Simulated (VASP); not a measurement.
# BeMo3 (P1) in VASP: single point with r2SCAN+D4

Aim: the single point of BeMo3 with r2SCAN+D4.

Program: VASP 6.6.1. These are calculated values, not measurements. Logs are shortened: lines on timing, memory, paths and dates and some standing lists are left out, and cuts for length are marked.

## (1) The cell of the first run

The typed cell holds 8 atoms: a = 4.854 Å, b = 4.854 Å, c = 4.854 Å, α = 90.00°, β = 90.00°, γ = 90.00°.

## (2) Single point, r2SCAN+D4

POSCAR

```
BeMo3
1.0
    4.8544400000      0.0000000000      0.0000000000
    0.0000000000      4.8544400000      0.0000000000
    0.0000000000      0.0000000000      4.8544400000
Be Mo
2 6
Direct
    0.0205900000      0.9981000000      0.9989300000
    0.5070200000      0.5041500000      0.5213500000
    0.2552500000      0.9828400000      0.4974100000
    0.7443100000      0.9803800000      0.5118500000
    0.9909800000      0.4894900000      0.2379400000
    0.9870600000      0.4947600000      0.7530300000
    0.4869700000      0.7555100000      0.9898800000
    0.4877400000      0.2273200000      0.0034200000
```

INCAR.step1

```
SYSTEM = BeMo3
ALGO = Normal
EDIFF = 1E-4
ENCUT = 520
GGA = PE
ISMEAR = 0
LASPH = .True.
LCHARG = .False.
LREAL = .False.
LWAVE = .True.
NBANDS = 54
NELM = 60
PREC = Accurate
SIGMA = 0.1
```

INCAR.step2

```
SYSTEM = BeMo3
ALGO = Normal
EDIFF = 1E-7
ENCUT = 520
ISIF = 2
ISMEAR = 0
ISTART = 1
IVDW = 13
LASPH = .True.
LCHARG = .False.
LMIXTAU = .True.
LREAL = .False.
LWAVE = .False.
METAGGA = R2SCAN
NBANDS = 54
NELM = 60
PREC = Accurate
SIGMA = 0.1
VDW_A1 = 0.51559235
VDW_A2 = 5.77342911
VDW_S6 = 1.0
VDW_S8 = 0.6018749
```

KPOINTS

```
k-points
0
Gamma
  3 3 3
  0 0 0
```

Potentials or basis: VASP PAW PBE potentials, release 64 (Be, Mo_sv).

On the command line:

```
$ cat potpaw_PBE.64/Be/POTCAR potpaw_PBE.64/Mo_sv/POTCAR > POTCAR
$ cp INCAR.step1 INCAR
$ mpirun -np 1 vasp_std > vasp.out
$ cp INCAR.step2 INCAR
$ mpirun -np 1 vasp_std > vasp.out
```

OUTCAR:

```text
SYSTEM = BeMo3
   EDIFF = 1E-7
   ENCUT = 520
   ISIF = 2
   ISMEAR = 0
   ISTART = 1
   IVDW = 13
   LASPH = .True.
   LREAL = .False.
   METAGGA = R2SCAN
   NELM = 60
   PREC = Accurate

 ion  position               nearest neighbor table
   1  0.021  0.998  0.999-   8 2.53   7 2.55   5 2.66   3 2.68   3 2.69   6 2.70   4 2.72   6 2.72
                             5 2.73   8 2.82   4 2.83   7 2.85
   2  0.507  0.504  0.521-   7 2.58   4 2.58   6 2.59   3 2.63   8 2.70   5 2.72   6 2.76   4 2.79
                             3 2.81   8 2.85   7 2.86   5 2.86
   3  0.255  0.983  0.497-   4 2.38   4 2.48   2 2.63   1 2.68   1 2.69   2 2.81   7 2.86   8 2.90
                             7 2.92   8 2.95   6 2.97   5 2.99   5 3.05   6 3.07
   4  0.744  0.980  0.512-   3 2.38   3 2.48   2 2.58   1 2.72   2 2.79   1 2.83   7 2.85   6 2.88
                             8 2.95   5 2.98   6 3.00   8 3.01   7 3.03   5 3.05
   5  0.991  0.489  0.238-   6 2.35   6 2.50   1 2.66   2 2.72   1 2.73   2 2.86   8 2.95   4 2.98
                             8 2.98   7 2.99   3 2.99   7 3.02   3 3.05   4 3.05
   6  0.987  0.495  0.753-   5 2.35   5 2.50   2 2.59   1 2.70   1 2.72   2 2.76   4 2.88   7 2.97
                             7 2.97   3 2.97   4 3.00   8 3.01   8 3.01   3 3.07
   7  0.487  0.756  0.990-   8 2.29   1 2.55   8 2.56   2 2.58   1 2.85   4 2.85   2 2.86   3 2.86
                             3 2.92   6 2.97   6 2.97   5 2.99   5 3.02   4 3.03
   8  0.488  0.227  0.003-   7 2.29   1 2.53   7 2.56   2 2.70   1 2.82   2 2.85   3 2.90   4 2.95
                             3 2.95   5 2.95   5 2.98   6 3.01   6 3.01   4 3.01

  LATTYP: Found a simple cubic cell.
 ALAT       =     4.8544400000

  Lattice vectors:

 A1 = (   4.8544400000,   0.0000000000,   0.0000000000)
 A2 = (   0.0000000000,   4.8544400000,   0.0000000000)
 A3 = (   0.0000000000,   0.0000000000,   4.8544400000)

Analysis of symmetry for initial positions (statically):
=====================================================================
 Subroutine PRICEL returns:
 Original cell was already a primitive cell.

 Routine SETGRP: Setting up the symmetry group for a
 simple cubic supercell.

 Subroutine GETGRP returns: Found  1 space group operations
 (whereof  1 operations were pure point group operations)
 out of a pool of 48 trial point group operations.

The static configuration has the point symmetry C_1 .

Analysis of symmetry for dynamics (positions and initial velocities):
=====================================================================
 Subroutine PRICEL returns:
 Original cell was already a primitive cell.

 Routine SETGRP: Setting up the symmetry group for a
 simple cubic supercell.

 Subroutine GETGRP returns: Found  1 space group operations
 (whereof  1 operations were pure point group operations)
 out of a pool of 48 trial point group operations.

The dynamic configuration has the point symmetry C_1 .

 Subroutine INISYM returns: Found  1 space group operations
 (whereof  1 operations are pure point group operations),
 and found     1 'primitive' translations

----------------------------------------------------------------------------------------

                                     Primitive cell

  volume of cell :     114.3977

  direct lattice vectors                    reciprocal lattice vectors
     4.854440000  0.000000000  0.000000000     0.205996984  0.000000000  0.000000000
     0.000000000  4.854440000  0.000000000     0.000000000  0.205996984  0.000000000
     0.000000000  0.000000000  4.854440000     0.000000000  0.000000000  0.205996984

  length of vectors
     4.854440000  4.854440000  4.854440000     0.205996984  0.205996984  0.205996984

  position of ions in fractional coordinates (direct lattice)
     0.020590000  0.998100000  0.998930000
     0.507020000  0.504150000  0.521350000
     0.255250000  0.982840000  0.497410000
     0.744310000  0.980380000  0.511850000
     0.990980000  0.489490000  0.237940000
     0.987060000  0.494760000  0.753030000
     0.486970000  0.755510000  0.989880000
     0.487740000  0.227320000  0.003420000

  ion indices of the primitive-cell ions
   primitive index   ion index
                 1           1
                 2           2
                 3           3
                 4           4
                 5           5
                 6           6
                 7           7
                 8           8

----------------------------------------------------------------------------------------

 KPOINTS: k-points

Automatic generation of k-mesh.
 Grid dimensions read from file:
 generate k-points for:    3    3    3

 Generating k-lattice:

  Cartesian coordinates                     Fractional coordinates (reciprocal lattice)
     0.068665661  0.000000000  0.000000000     0.333333333  0.000000000  0.000000000
     0.000000000  0.068665661  0.000000000     0.000000000  0.333333333  0.000000000
     0.000000000  0.000000000  0.068665661     0.000000000  0.000000000  0.333333333

  Length of vectors
     0.068665661  0.068665661  0.068665661

  Shift w.r.t. Gamma in fractional coordinates (k-lattice)
     0.000000000  0.000000000  0.000000000

 Subroutine IBZKPT returns following result:
 ===========================================

 Found     14 irreducible k-points:

 Following reciprocal coordinates:
            Coordinates               Weight
  0.000000  0.000000  0.000000      1.000000
  0.333333  0.000000  0.000000      2.000000
  0.000000  0.333333  0.000000      2.000000
  0.000000  0.000000  0.333333      2.000000
  0.333333  0.333333  0.000000      2.000000
  0.000000  0.333333  0.333333      2.000000
  0.333333  0.000000  0.333333      2.000000
 -0.333333  0.333333  0.000000      2.000000
 -0.333333  0.000000  0.333333      2.000000
  0.000000 -0.333333  0.333333      2.000000
  0.333333  0.333333  0.333333      2.000000
 -0.333333  0.333333  0.333333      2.000000
 -0.333333 -0.333333  0.333333      2.000000
  0.333333 -0.333333  0.333333      2.000000
   k-points           NKPTS =     14   k-points in BZ     NKDIM =     14   number of bands    NBANDS=     54
   number of dos      NEDOS =    301   number of ions     NIONS =      8
   total plane-waves  NPLWV =  46656
   dimension x,y,z NGX =    36 NGY =   36 NGZ =   36
   dimension x,y,z NGXF=    72 NGYF=   72 NGZF=   72
   ions per type =               2   6
   NGX,Y,Z   is equivalent  to a cutoff of  12.33, 12.33, 12.33 a.u.
   NGXF,Y,Z  is equivalent  to a cutoff of  24.66, 24.66, 24.66 a.u.
 SYSTEM =  BeMo3
   PREC   = accura    normal or accurate (medium, high low for compatibility)
   ISTART =      1    job   : 0-new  1-cont  2-samecut
   ICHARG =      0    charge: 1-file 2-atom 10-const
   ISPIN  =      1    spin polarized calculation?
   LNONCOLLINEAR =      F non collinear calculations
   LSORBIT =      F    spin-orbit coupling
   LASPH  =      T    aspherical Exc in radial PAW
   ENCUT  =  520.0 eV  38.22 Ry    6.18 a.u.   9.03  9.03  9.03*2*pi/ulx,y,z
   NELM   =     60;   NELMIN=  2; NELMDL=  0     # of ELM steps
   EDIFF  = 0.1E-06   stopping-criterion for ELM
   LREAL  =      F    real-space projection
   EDIFFG = 0.1E-05   stopping-criterion for IOM
   NSW    =      0    number of steps for IOM
   IBRION =     -1    ionic relax: 0-MD 1-quasi-New 2-CG
   NFREE  =      0    steps in history (QN), initial steepest desc. (CG)
   ISIF   =      2    stress and relaxation
   ISYM   =      2    0-nonsym 1-usesym 2-fastsym
   POTIM  = 0.5000    time-step for ionic-motion
   TEBEG  =    0.0;   TEEND  =   0.0 temperature during run
   PSTRESS=    0.0 pullay stress
   NELECT =      88.0000    total number of electrons
   NUPDOWN=      -1.0000    fix difference up-down
   EMIN   =  10.00;   EMAX   =-10.00  energy-range for DOS
   EFERMI =   0.00;   METHOD = LEGACY
   ISMEAR =     0;   SIGMA  =   0.10  broadening in eV -4-tet -1-fermi 0-gaus
   EFERMI_NEDOS =   21; number of points for ismear=-14 and -15
   IALGO  =     38    algorithm
   IMIX   =      4    mixing-type and parameters
     AMIX     =   0.40;   BMIX     =  1.00
     AMIX_MAG =   1.60;   BMIX_MAG =  1.00
  volume/ion in A,a.u.               =      14.30        96.50
  Fermi-wavevector in a.u.,A,eV,Ry     =   1.500018  2.834624 30.613859  2.250055
  Thomas-Fermi vector in A             =   2.611573
   LORBIT       =      0    0 simple, 1 ext, 2 COOP (PROOUT), +10 PAW based schemes
   METAGGA = R2SCAN    functional components
   LHFCALC =     F    Hartree Fock is set to
   AEXX    =    0.0000 exact exchange contribution
   IVDW    =    13    specifies the selected vdW correction
   LEPSILON=     F    determine dielectric tensor
   LRPA    =     F    only Hartree local field effects (RPA)
 non-spin polarized calculation
 Gauss-broadening in eV      SIGMA  =   0.10
  energy-cutoff  :      520.00
  volume of cell :      114.40
 maximum number of plane-waves:      3090
   NGX = 19   NGY = 19   NGZ = 19

 number of electron      88.0000002 magnetization

 Free energy of the ion-electron system (eV)
  ---------------------------------------------------
  ext. energy  EPLUGINS =         0.00000000
  ---------------------------------------------------
  free energy    TOTEN  =      -165.17935354 eV

  energy without entropy =     -165.16821053  energy(sigma->0) =     -165.17378204

 E-fermi :  10.5118     XC(G=0): -13.8382

 val. band max:       10.4671858024   @ k =   0.3333   0.3333   0.3333
 cond. band min:      10.5697028985   @ k =   0.0000   0.3333   0.3333
 fundamental gap:      0.1025170961
 Fermi energy:        10.5117517019

 k-point     1 :       0.0000    0.0000    0.0000
  band No.  band energies     occupation
      1     -52.1922      2.00000
      2     -52.0709      2.00000
      3     -52.0198      2.00000
      4     -51.6589      2.00000
      5     -51.6152      2.00000
      6     -51.6114      2.00000
[... 46 lines left out ...]
     53      14.3397      0.00000
     54      14.4409      0.00000

 k-point     2 :       0.3333    0.0000    0.0000
  band No.  band energies     occupation
      1     -52.1543      2.00000
      2     -52.0953      2.00000
      3     -51.9379      2.00000
      4     -51.7186      2.00000
      5     -51.6581      2.00000
      6     -51.6116      2.00000
[... 46 lines left out ...]
     53      14.2496      0.00000
     54      14.2939      0.00000

 k-point     3 :       0.0000    0.3333    0.0000
  band No.  band energies     occupation
      1     -52.1427      2.00000
      2     -52.0755      2.00000
      3     -51.9895      2.00000
      4     -51.6944      2.00000
      5     -51.6583      2.00000
      6     -51.6153      2.00000
[... 46 lines left out ...]
     53      14.2162      0.00000
     54      14.2607      0.00000
[... 514 lines left out ...]
 k-point    13 :      -0.3333   -0.3333    0.3333
  band No.  band energies     occupation
      1     -52.0520      2.00000
      2     -52.0108      2.00000
      3     -51.9511      2.00000
      4     -51.7633      2.00000
      5     -51.7185      2.00000
      6     -51.6948      2.00000
[... 46 lines left out ...]
     53      13.2923      0.00000
     54      13.6003      0.00000

 k-point    14 :       0.3333   -0.3333    0.3333
  band No.  band energies     occupation
      1     -52.0534      2.00000
      2     -52.0105      2.00000
      3     -51.9497      2.00000
      4     -51.7628      2.00000
      5     -51.7188      2.00000
      6     -51.6955      2.00000
[... 46 lines left out ...]
     53      13.2746      0.00000
     54      13.5526      0.00000

------------------------ aborting loop because EDIFF is reached ----------------------------------------

  DFT-D4 for vdW energy calculation

  Edisp (eV):   -1.23031

  FORCE on cell =-STRESS in cart. coord.  units (eV):
  Direction    XX          YY          ZZ          XY          YZ          ZX
  --------------------------------------------------------------------------------------
  -------------------------------------------------------------------------------------
  Total      -2.14321    -1.81560    -4.88649    -0.04925    -0.21403    -0.13642
  in kB     -30.01638   -25.42811   -68.43690    -0.68979    -2.99757    -1.91067
  external pressure =      -41.29 kB  Pullay stress =        0.00 kB

 VOLUME and BASIS-vectors are now :
 -----------------------------------------------------------------------------
  energy-cutoff  :      520.00
  volume of cell :      114.40
      direct lattice vectors                 reciprocal lattice vectors
     4.854440000  0.000000000  0.000000000     0.205996984  0.000000000  0.000000000
     0.000000000  4.854440000  0.000000000     0.000000000  0.205996984  0.000000000
     0.000000000  0.000000000  4.854440000     0.000000000  0.000000000  0.205996984

 POSITION                                       TOTAL-FORCE (eV/Angst)
 -----------------------------------------------------------------------------------
      0.09995      4.84522      4.84925        -0.939375     -0.154732      0.089266
      2.46130      2.44737      2.53086        -0.415411     -0.595121     -0.660796
      1.23910      4.77114      2.41465        -1.084106      0.513001      0.158840
      3.61321      4.75920      2.48475         0.474026      0.698094     -0.937814
      4.81065      2.37620      1.15507         0.112116      0.141623      1.085132
      4.79162      2.40178      3.65554         0.650507     -0.434930     -0.670389
      2.36397      3.66758      4.80531         0.624323     -1.960693      0.983724
      2.36770      1.10351      0.01660         0.577920      1.792759     -0.047962
 -----------------------------------------------------------------------------------
    total drift:                                0.000061      0.000273      0.000088

  FREE ENERGIE OF THE ION-ELECTRON SYSTEM (eV)
  ---------------------------------------------------
  free  energy   TOTEN  =      -166.4096643808 eV

  energy  without entropy=     -166.3985213703  energy(sigma->0) =     -166.40409288
```

It took 5.7 min on 1 thread of AMD EPYC 7R43 (Zen 3), shared host; peak memory 0.21 GiB.

What came out:

```
Free energy                : -166.4097 eV
Pressure                   : -4.1 GPa
Largest force              : 2.281 eV/Å
Band gap on the k mesh     : zero (band 44 reaches 10.68 eV, above the bottom of band 45 at 10.35 eV)
Dispersion energy per atom : -0.154 eV
```

Forces on the atoms (eV/Å):
```
Be  -0.939 -0.155  0.089
Be  -0.415 -0.595 -0.661
Mo  -1.084  0.513  0.159
Mo   0.474  0.698 -0.938
Mo   0.112  0.142  1.085
Mo   0.651 -0.435 -0.670
Mo   0.624 -1.961  0.984
Mo   0.578  1.793 -0.048
```

Caveat: the k points lie up to 0.43 Å⁻¹ apart; the PAW data sets were made with another functional, which shifts forces and pressure a little; pairwise dispersion overbinds metals, which lowers pressure and volume.
